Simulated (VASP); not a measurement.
# G0W0 gap of CdTe against strain

Wanted: the deformation potential of the gap of CdTe, from G0W0. The cell is of the zinc-blende type, one of the forms listed for this formula. The start is a cell from a database of measured crystal structures.

Method: r2SCAN; plane waves and PAW (Te_GW, Cd_GW), in the first sound run; inputs show where later runs differ, in VASP 6.6.1.

The database entry behind the starting cell differs from later determinations by our own check (an axis about 1.1 % short against later determinations), so it need not match the best structure at ambient conditions.

### Step 1. Set-up

The structure is cubic, space group F-43m (No. 216). Conventional cell: a = 6.410 Å, b = 6.410 Å, c = 6.410 Å, α = 90.00°, β = 90.00°, γ = 90.00°. Nearest to Te lie 4 Cd at 2.78 Å. Nearest to Cd lie 4 Te at 2.78 Å. Farther neighbours and most contacts between anions are not listed.

As a file:

```
Te Cd
1.0
     0.00000    3.20500    3.20500
     3.20500    0.00000    3.20500
     3.20500    3.20500    0.00000
Te Cd
1 1
Direct
  0.75000 0.75000 0.75000
  0.00000 0.00000 0.00000
```

### Step 2. Ground state

The orbitals come from a self-consistent r2SCAN run with a tight EDIFF and a narrow smearing. KPOINTS_OPT adds the bands along a path, which shows whether the mesh holds the band edges.

Contents of INCAR:

```
SYSTEM = CdTe
PREC = Accurate
ENCUT = 300
EDIFF = 1E-08
NELM = 100
ISMEAR = 0
SIGMA = 0.01
LREAL = .FALSE.
ALGO = Normal
METAGGA = R2SCAN
LASPH = .TRUE.
NBANDS = 15
LORBIT = 11
LWAVE = .TRUE.
LCHARG = .FALSE.
KPAR = 8
```

Contents of POSCAR:

```
CdTe
1.0
    0.0000000000      3.2050000000      3.2050000000
    3.2050000000      0.0000000000      3.2050000000
    3.2050000000      3.2050000000      0.0000000000
Te Cd
1 1
Direct
    0.7500000000      0.7500000000      0.7500000000
    0.0000000000      0.0000000000      0.0000000000
```

Contents of KPOINTS:

```
Automatic mesh
0
Gamma
6 6 6
0 0 0
```

Contents of KPOINTS_OPT:

```
Line mode
12
Line-mode
Reciprocal
  0.00000000   0.00000000   0.00000000 GAMMA
  0.50000000   0.00000000   0.50000000 X

  0.50000000   0.00000000   0.50000000 X
  0.50000000   0.25000000   0.75000000 W

  0.50000000   0.25000000   0.75000000 W
  0.37500000   0.37500000   0.75000000 K

  0.37500000   0.37500000   0.75000000 K
  0.00000000   0.00000000   0.00000000 GAMMA

  0.00000000   0.00000000   0.00000000 GAMMA
  0.50000000   0.50000000   0.50000000 L

  0.50000000   0.50000000   0.50000000 L
  0.62500000   0.25000000   0.62500000 U

  0.62500000   0.25000000   0.62500000 U
  0.50000000   0.25000000   0.75000000 W

  0.50000000   0.25000000   0.75000000 W
  0.50000000   0.50000000   0.50000000 L

  0.50000000   0.50000000   0.50000000 L
  0.37500000   0.37500000   0.75000000 K

  0.62500000   0.25000000   0.62500000 U
  0.50000000   0.00000000   0.50000000 X
```

Potentials, in the order of the species: Te_GW and Cd_GW (PBE family, release 64).

The run is started by

```
$ mpirun -np 8 vasp_std
```

What it wrote:

```text
[banner, memory and clock lines left out]
running    8 mpi-ranks, on    1 nodes
 distrk:  each k-point on    1 cores,    8 groups
 distr:  one band on    1 cores,    1 groups

 POSCAR found type information on POSCAR TeCd
 POSCAR found :  2 types and       2 ions
|                                                                             |
|           W    W    AA    RRRRR   N    N  II  N    N   GGGG   !!!           |
|           W    W   A  A   R    R  NN   N  II  NN   N  G    G  !!!           |
|           W    W  A    A  R    R  N N  N  II  N N  N  G       !!!           |
|           W WW W  AAAAAA  RRRRR   N  N N  II  N  N N  G  GGG   !            |
|           WW  WW  A    A  R   R   N   NN  II  N   NN  G    G                |
|           W    W  A    A  R    R  N    N  II  N    N   GGGG   !!!           |
|                                                                             |
|     For optimal performance we recommend to set                             |
|       NCORE = 2 up to number-of-cores-per-socket                            |
|     NCORE specifies how many cores store one orbital (NPAR=cpu/NCORE).      |
|     This setting can greatly improve the performance of VASP for DFT.       |
|     The default, NCORE=1 might be grossly inefficient on modern             |
|     multi-core architectures or massively parallel machines. Do your        |
|     Unfortunately you need to use the default for GW and RPA                |
|     calculations (for HF NCORE is supported but not extensively tested      |
|     yet).                                                                   |
|                                                                             |

|                                                                             |
|               ----> ADVICE to this user running VASP <----                  |
|                                                                             |
|     You enforced a specific xc type in the INCAR file but a different       |
|     [... a line on the potential file left out ...]
|     I HOPE YOU KNOW WHAT YOU ARE DOING!                                     |
|                                                                             |

 LDA part: xc-table for (None), standard interpolation
 POSCAR, INCAR and KPOINTS ok, starting setup
 FFT: planning ... GRIDC
 FFT: planning ... GRID_SOFT
 FFT: planning ... GRID
 WAVECAR not read
 entering main loop
       N       E                     dE             d eps       ncg     rms          rms(c)
DAV:   1     0.136285953625E+02    0.13629E+02   -0.68815E+03   592   0.728E+02
DAV:   2    -0.482647359261E+02   -0.61893E+02   -0.60323E+02   697   0.212E+02
DAV:   3    -0.504340255706E+02   -0.21693E+01   -0.21649E+01   547   0.406E+01
DAV:   4    -0.505533912174E+02   -0.11937E+00   -0.11935E+00   804   0.105E+01
DAV:   5    -0.505548527615E+02   -0.14615E-02   -0.14615E-02   602   0.101E+00    0.475E+00
DAV:   6    -0.466612700520E+02    0.38936E+01   -0.26708E+00   571   0.205E+01    0.610E+00
DAV:   7    -0.466325862115E+02    0.28684E-01   -0.11520E-01   699   0.299E+00    0.384E+00
DAV:   8    -0.466379223811E+02   -0.53362E-02   -0.68594E-02   680   0.254E+00    0.359E-01
DAV:   9    -0.466393537379E+02   -0.14314E-02   -0.42542E-03   662   0.632E-01    0.176E-01
DAV:  10    -0.466393206715E+02    0.33066E-04   -0.10634E-03   601   0.353E-01    0.331E-02
DAV:  11    -0.466393217746E+02   -0.11031E-05   -0.11783E-04   650   0.983E-02    0.382E-02
DAV:  12    -0.466393129265E+02    0.88482E-05   -0.31157E-05   701   0.660E-02    0.119E-02
DAV:  13    -0.466393137934E+02   -0.86692E-06   -0.87721E-06   637   0.284E-02    0.148E-03
DAV:  14    -0.466393135950E+02    0.19839E-06   -0.36968E-07   756   0.533E-03    0.838E-04
DAV:  15    -0.466393138325E+02   -0.23754E-06   -0.53252E-08   661   0.208E-03    0.879E-04
DAV:  16    -0.466393137678E+02    0.64715E-07   -0.22906E-08   546   0.175E-03    0.824E-05
DAV:  17    -0.466393137573E+02    0.10550E-07   -0.79286E-10   359   0.294E-04    0.411E-05
DAV:  18    -0.466393137578E+02   -0.55820E-09   -0.25968E-10   324   0.202E-04
   1 F= -.46639314E+02 E0= -.46639314E+02  d E =-.149599E-62
 Start KPOINTS_OPT (optional k-point list driver)
k-point batch [1-16\120]
       N       E                     dE             ncg
DAV:   1     0.739495211247E+02   -0.43362E+04      608
DAV:   2    -0.870240101814E+03   -0.94419E+03      669
DAV:   3    -0.903812845254E+03   -0.33573E+02      650
DAV:   4    -0.905348988713E+03   -0.15361E+01      754
DAV:   5    -0.905382348185E+03   -0.33359E-01      679
DAV:   6    -0.905383400458E+03   -0.10523E-02      739
DAV:   7    -0.905383413130E+03   -0.12672E-04      694
DAV:   8    -0.905383413600E+03   -0.47071E-06      711
DAV:   9    -0.905383413606E+03   -0.54877E-08      557
[...]
k-point batch [113-120\120]
       N       E                     dE             ncg
DAV:   1     0.356023427663E+04   -0.35051E+04      288
DAV:   2     0.307322421968E+04   -0.48701E+03      352
DAV:   3     0.305651680028E+04   -0.16707E+02      332
DAV:   4     0.305574946884E+04   -0.76733E+00      367
DAV:   5     0.305573939291E+04   -0.10076E-01      339
DAV:   6     0.305573881682E+04   -0.57609E-03      359
DAV:   7     0.305573880873E+04   -0.80898E-05      369
DAV:   8     0.305573880837E+04   -0.36210E-06      329
DAV:   9     0.305573880837E+04   -0.29600E-08      289
 writing wavefunctions
```

Run time: 70 s. Hardware: 8 MPI ranks of AMD EPYC 7R43, shared host; peak memory 1.1 GiB; 9 min of CPU time.

The logs omit lines about the potential files and the build; timing stands in the text.

From OUTCAR (step 2):

```text
ion  position               nearest neighbor table
   1  0.750  0.750  0.750-   2 2.78   2 2.78   2 2.78   2 2.78
   2  0.000  0.000  0.000-   1 2.78   1 2.78   1 2.78   1 2.78

  LATTYP: Found a face centered cubic cell.
 ALAT       =     6.4100000000

 Subroutine GETGRP returns: Found 24 space group operations
 (whereof 24 operations were pure point group operations)

The static configuration has the point symmetry T_d .

 Found     16 irreducible k-points:

   k-points           NKPTS =     16   k-points in BZ     NKDIM =     16   number of bands    NBANDS=     15

   dimension x,y,z NGX =    28 NGY =   28 NGZ =   28
   dimension x,y,z NGXF=    56 NGYF=   56 NGZF=   56

   ENCUT  =  300.0 eV  22.05 Ry    4.70 a.u.   6.40  6.40  6.40*2*pi/ulx,y,z

   NELECT =      18.0000    total number of electrons

 k-points in reciprocal lattice and weights: Automatic mesh
   0.00000000  0.00000000  0.00000000       0.005
   0.16666667  0.00000000  0.00000000       0.037
   0.33333333  0.00000000  0.00000000       0.037
   0.50000000  0.00000000  0.00000000       0.019
   0.16666667  0.16666667  0.00000000       0.028
   0.33333333  0.16666667  0.00000000       0.111
   0.50000000  0.16666667  0.00000000       0.111
  -0.33333333  0.16666667  0.00000000       0.111
  -0.16666667  0.16666667  0.00000000       0.056
[...]
-0.33333333  0.33333333  0.16666667       0.111
  -0.33333333  0.50000000  0.16666667       0.056

 average (electrostatic) potential at core
       1 -95.0932       2 -73.5889

 E-fermi :   3.5315

 k-point     1 :       0.0000    0.0000    0.0000
  band No.  band energies     occupation
    ...
      5      -4.9246      2.00000
      6      -4.9246      2.00000
      7       3.4152      2.00000
      8       3.4152      2.00000
      9       3.4152      2.00000
     10       4.7816      0.00000
     11       8.4233      0.00000
     12       8.4233      0.00000
     13       8.4233      0.00000
     14      11.3974      0.00000
    ...

 k-point     2 :       0.1667    0.0000    0.0000
  band No.  band energies     occupation
    ...
      5      -4.9260      2.00000
      6      -4.9260      2.00000
      7       1.6822      2.00000
      8       3.1674      2.00000
      9       3.1674      2.00000
     10       5.7830      0.00000
     11       8.5586      0.00000
     12       8.7856      0.00000
     13       8.7856      0.00000
     14      12.3853      0.00000
    ...

 k-point     3 :       0.3333    0.0000    0.0000
  band No.  band energies     occupation
    ...
      5      -4.9214      2.00000
      6      -4.8258      2.00000
      7      -0.3396      2.00000
      8       2.7519      2.00000
      9       2.7519      2.00000
     10       5.8015      0.00000
     11       9.0566      0.00000
     12       9.0566      0.00000
     13      10.1811      0.00000
     14      11.9469      0.00000
    ...

  Total        1.2403295      1.2403295      1.2403295     -0.0000000      0.0000000     -0.0000000
  in kB       30.1809944     30.1809944     30.1809944     -0.0000000      0.0000000     -0.0000000
  external PRESSURE =      30.1809944 kB  Pullay stress =       0.0000000 kB

  energy-cutoff  :      300.00
  volume of cell :       65.84
      direct lattice vectors                 reciprocal lattice vectors
     0.000000000  3.205000000  3.205000000    -0.156006240  0.156006240  0.156006240
     3.205000000  0.000000000  3.205000000     0.156006240 -0.156006240  0.156006240
     3.205000000  3.205000000  0.000000000     0.156006240  0.156006240 -0.156006240

 POSITION                                       TOTAL-FORCE (eV/Angst)
 -----------------------------------------------------------------------------------
      4.80750      4.80750      4.80750         0.000000      0.000000      0.000000
      0.00000      0.00000      0.00000        -0.000000     -0.000000     -0.000000
 -----------------------------------------------------------------------------------
    total drift:                               -0.000013     -0.000013     -0.000013

  FREE ENERGIE OF THE ION-ELECTRON SYSTEM (eV)
  ---------------------------------------------------
  free  energy   TOTEN  =       -46.6393137578 eV

  energy  without entropy=      -46.6393137578  energy(sigma->0) =      -46.63931376

 total charge
# of ion       s       p       d       f       tot
--------------------------------------------------
    1        1.555   2.718   0.050   0.000   4.323
    2        0.538   0.431   9.670   0.015  10.654
--------------------------------------------------
tot          2.093   3.149   9.720   0.015  14.977

[... 3 further parts left out ...]
```

The PAW data sets were made with PBE, which is usual practice but a small mismatch for other functionals.

Numbers from this step:

- free energy (TOTEN): -46.64 eV
- Fermi energy: 3.531 eV
- pressure: 3.018 GPa
- least gap on mesh and path: 1.366 eV
- least direct gap on mesh and path: 1.366 eV

The highest empty bands on the path are converged less tightly, to about 0.1 eV. Electronic bands along the path, in eV, zero at the valence-band top; v1 is the highest filled band, c1 the lowest empty one:

```
          point     v4     v3     v2     v1    c1    c2    c3     c4
              Γ  -8.34   0.00   0.00   0.00  1.37  5.01  5.01   5.01
0.45 of the way  -8.32  -2.43  -1.04  -1.04  3.36  3.74  6.75   6.75
              X  -7.78  -4.53  -2.03  -2.03  2.80  2.97  9.63  10.00
0.45 of the way  -7.74  -4.48  -2.25  -2.20  3.43  3.57  8.32   8.34
              W  -7.68  -4.39  -2.52  -2.40  4.78  4.93  6.13   6.70
0.45 of the way  -7.71  -4.40  -2.68  -2.05  3.93  4.94  6.79   7.25
              K  -7.73  -4.42  -2.78  -1.68  3.19  4.92  7.92   8.06
0.45 of the way  -8.23  -3.35  -1.82  -0.59  3.46  5.50  5.73   5.90
              Γ  -8.34   0.00   0.00   0.00  1.37  5.01  5.01   5.01
0.45 of the way  -8.34  -2.52  -0.41  -0.41  2.47  5.54  5.54   5.61
              L  -7.94  -4.70  -0.84  -0.84  2.26  5.58  5.58   7.42
0.45 of the way  -7.87  -4.55  -1.90  -1.14  3.25  5.10  6.31   7.55
              U  -7.73  -4.42  -2.78  -1.68  3.19  4.92  7.92   8.06
0.45 of the way  -7.71  -4.41  -2.71  -1.95  3.73  4.93  7.01   7.41
              W  -7.68  -4.39  -2.52  -2.40  4.78  4.93  6.13   6.70
0.45 of the way  -7.81  -4.45  -2.34  -1.47  3.85  4.88  6.46   7.90
              L  -7.94  -4.70  -0.84  -0.84  2.26  5.58  5.58   7.42
0.45 of the way  -7.87  -4.55  -1.90  -1.14  3.25  5.10  6.31   7.55
              K  -7.73  -4.42  -2.78  -1.68  3.19  4.92  7.92   8.06
      jump to U  -7.73  -4.42  -2.78  -1.68  3.19  4.92  7.92   8.06
0.45 of the way  -7.75  -4.49  -2.39  -1.93  2.98  3.66  8.70   9.09
              X  -7.78  -4.53  -2.03  -2.03  2.80  2.97  9.63  10.00
```

Of the projections kept (Te, Cd), the largest for each band there; the rest of the weight can lie on other orbitals:

```csv
point,v4,v3,v2,v1,c1,c2,c3,c4
Γ,Cd 1.00,Te 0.83,Te 0.83,Te 0.83,Cd 0.54,Cd 0.67,Cd 0.67,Cd 0.67
X,Cd 0.85,Cd 0.52,Te 0.79,Te 0.79,Cd 0.56,Cd 0.59,Te 0.80,Te 0.54
W,Cd 0.85,Cd 0.51,Te 0.76,Te 0.78,Te 0.56,Te 0.74,Cd 0.61,Te 0.50
K,Cd 0.86,Te 0.50,Te 0.76,Te 0.79,Cd 0.58,Te 0.61,Te 0.62,Te 0.57
Γ,Cd 1.00,Te 0.83,Te 0.83,Te 0.83,Cd 0.54,Cd 0.67,Cd 0.67,Cd 0.67
L,Cd 0.90,Te 0.58,Te 0.80,Te 0.80,Cd 0.61,Cd 0.57,Cd 0.57,Te 0.68
```

The electronic bands as a text plot (rows in eV, shown from -8.0 to 5.0 only):

```
    4.7 |++          +++++     +++++           +++++++
    4.2 |  ++       +  +                         +  +         +
    3.7 |    ++           ++++               +  +    +         +
    3.1 |   ++++++++    ++    +             + ++      +   +++++++
    2.6 |  +    ++             +     ++++ ++           + +
    2.0 | +                     +  ++    +              +
    1.5 |+                       ++
    0.9 |
    0.4 |
   -0.1 |**                   ********
   -0.7 | ***               ** **  *  *****            ***
   -1.2 |  * *            **  *     *      ***       *** ****
   -1.8 |   * ****      **   * *     *      * ***   * *   *  ****
   -2.3 |         ******   **                *   *****     *   **
   -2.9 |    *         ****   *       *       **** *        ***
   -3.4 |     *              *         *
   -3.9 |      *           **
   -4.5 |       ***********             *************************
   -5.0 |
   -5.6 |
   -6.1 |
   -6.6 |
   -7.2 |
   -7.7 |       ************             ************************
         Γ       X    W  K        Γ      L     U  W     L   K|U X
```

The cell has a gap of 1.37 eV on mesh and path and a pressure of +3.0 GPa, which holds the misfit of the given cell and coordinates with this functional, and any error of cutoff, mesh and data sets. Spin-orbit coupling is left out, which can shift or reorder these edges.

### Step 3. Empty bands

ALGO = Exact makes the empty bands from the converged ground state in one step. LOPTICS writes the k-derivatives of the orbitals (WAVEDER), which give the long-wavelength limit of the screening.

Contents of INCAR:

```
SYSTEM = CdTe
PREC = Accurate
ENCUT = 300
ISMEAR = 0
SIGMA = 0.01
LREAL = .FALSE.
METAGGA = R2SCAN
LASPH = .TRUE.
NBANDS = 280
ALGO = Exact
NELM = 1
LWAVE = .TRUE.
LCHARG = .FALSE.
LOPTICS = .TRUE.
NEDOS = 1000
CSHIFT = 0.1
```

POSCAR is that of step 2.

KPOINTS is that of step 2.

The run is started by

```
$ mpirun -np 8 vasp_std
```

What it wrote:

```text
[banner, memory and clock lines left out]
running    8 mpi-ranks, on    1 nodes
 distrk:  each k-point on    8 cores,    1 groups
 distr:  one band on    1 cores,    8 groups

 POSCAR found type information on POSCAR TeCd
 POSCAR found :  2 types and       2 ions
 [... a notice as in an earlier step ...]

 [... a notice as in an earlier step ...]

 LDA part: xc-table for (None), standard interpolation
 found WAVECAR, reading the header
  number of bands has changed, file:    15 present:   280
  trying to continue reading WAVECAR, but it might fail
 POSCAR, INCAR and KPOINTS ok, starting setup
 FFT: planning ... GRIDC
 FFT: planning ... GRID_SOFT
 FFT: planning ... GRID
 reading WAVECAR
 random initialization beyond band           15
 the WAVECAR file was read successfully
 initial charge from wavefunction
 entering main loop
       N       E                     dE             d eps       ncg     rms          rms(c)
DIA:   1    -0.466393137555E+02   -0.46639E+02    0.00000E+00     0   0.000E+00
   1 F= -.46639314E+02 E0= -.46639314E+02  d E =-.455890-119
 writing wavefunctions
 optical routines
 imaginary and real dielectric function
 direction            1
 direction            2
 direction            3
```

It took 35 s on 8 MPI ranks; peak memory 0.94 GiB.

OUTCAR, selected parts (step 3):

```text
The static configuration has the point symmetry T_d .

 Found     16 irreducible k-points:

   k-points           NKPTS =     16   k-points in BZ     NKDIM =     16   number of bands    NBANDS=    280

   NELECT =      18.0000    total number of electrons

 E-fermi :   3.5781

 k-point     2 :       0.1667    0.0000    0.0000
  band No.  band energies     occupation
    ...
      5      -4.9260      2.00000
      6      -4.9260      2.00000
      7       1.6822      2.00000
      8       3.1674      2.00000
      9       3.1674      2.00000
     10       5.7830      0.00000
     11       8.5586      0.00000
     12       8.7856      0.00000
     13       8.7856      0.00000
     14      12.3840      0.00000
    ...

 k-point     5 :       0.1667    0.1667    0.0000
  band No.  band energies     occupation
    ...
      5      -4.9340      2.00000
      6      -4.9158      2.00000
      7       1.7224      2.00000
      8       2.7567      2.00000
      9       2.7568      2.00000
     10       6.4279      0.00000
     11       7.4559      0.00000
     12       9.4533      0.00000
     13       9.4533      0.00000
     14      11.0138      0.00000
    ...

  Total        1.2403589      1.2403589      1.2403589      0.0000000      0.0000000      0.0000000
  in kB       30.1817098     30.1817098     30.1817098      0.0000000      0.0000000      0.0000000
  external PRESSURE =      30.1817098 kB  Pullay stress =       0.0000000 kB

  FREE ENERGIE OF THE ION-ELECTRON SYSTEM (eV)
  ---------------------------------------------------
  free  energy   TOTEN  =       -46.6393137555 eV

  energy  without entropy=      -46.6393137555  energy(sigma->0) =      -46.63931376

 plasma frequency squared (from intraband transitions) (eV^2)
  --------------------------------------------------------------------------------------
       0.000      -0.000       0.000
       0.000       0.000      -0.000
      -0.000      -0.000       0.000

[... 13 parts as in an earlier step ...]
```

The gap is read on the k-mesh alone, so it is an upper bound where the band edges lie off the mesh.

Numbers from this step:

| Quantity | Value |
| --- | --- |
| gap on the k-mesh | 1.366 eV |
| least direct gap on the k-mesh | 1.366 eV |

WAVECAR now holds 280 bands for 18 electrons. Its independent-particle dielectric tensor has xx, yy, zz = 8.7, 8.7, 8.7 on this mesh, which isn't tested for convergence in mesh or bands and lacks local fields.

[end of part 1 of 4]

[Lines on the potential files, build, host, timing and source positions are cut from VASP's logs without a mark.]

[Logs are printed without paths, hosts, clocks, repeated set-up lines and the standing remarks that a program may print on its own settings, such as how far it seeks lower states.]

[Hosts, paths, dates, database ids (printed as entryN), source tags and the programs' standing remarks are cut or masked in the printed files.]

[Pressures printed for these runs are not shown converged in the cutoff: they can be off by several GPa and have the wrong sign.]

[In band tables of VASP the shares of atoms and orbitals are scaled to a sum of 1 inside the atoms' spheres.]
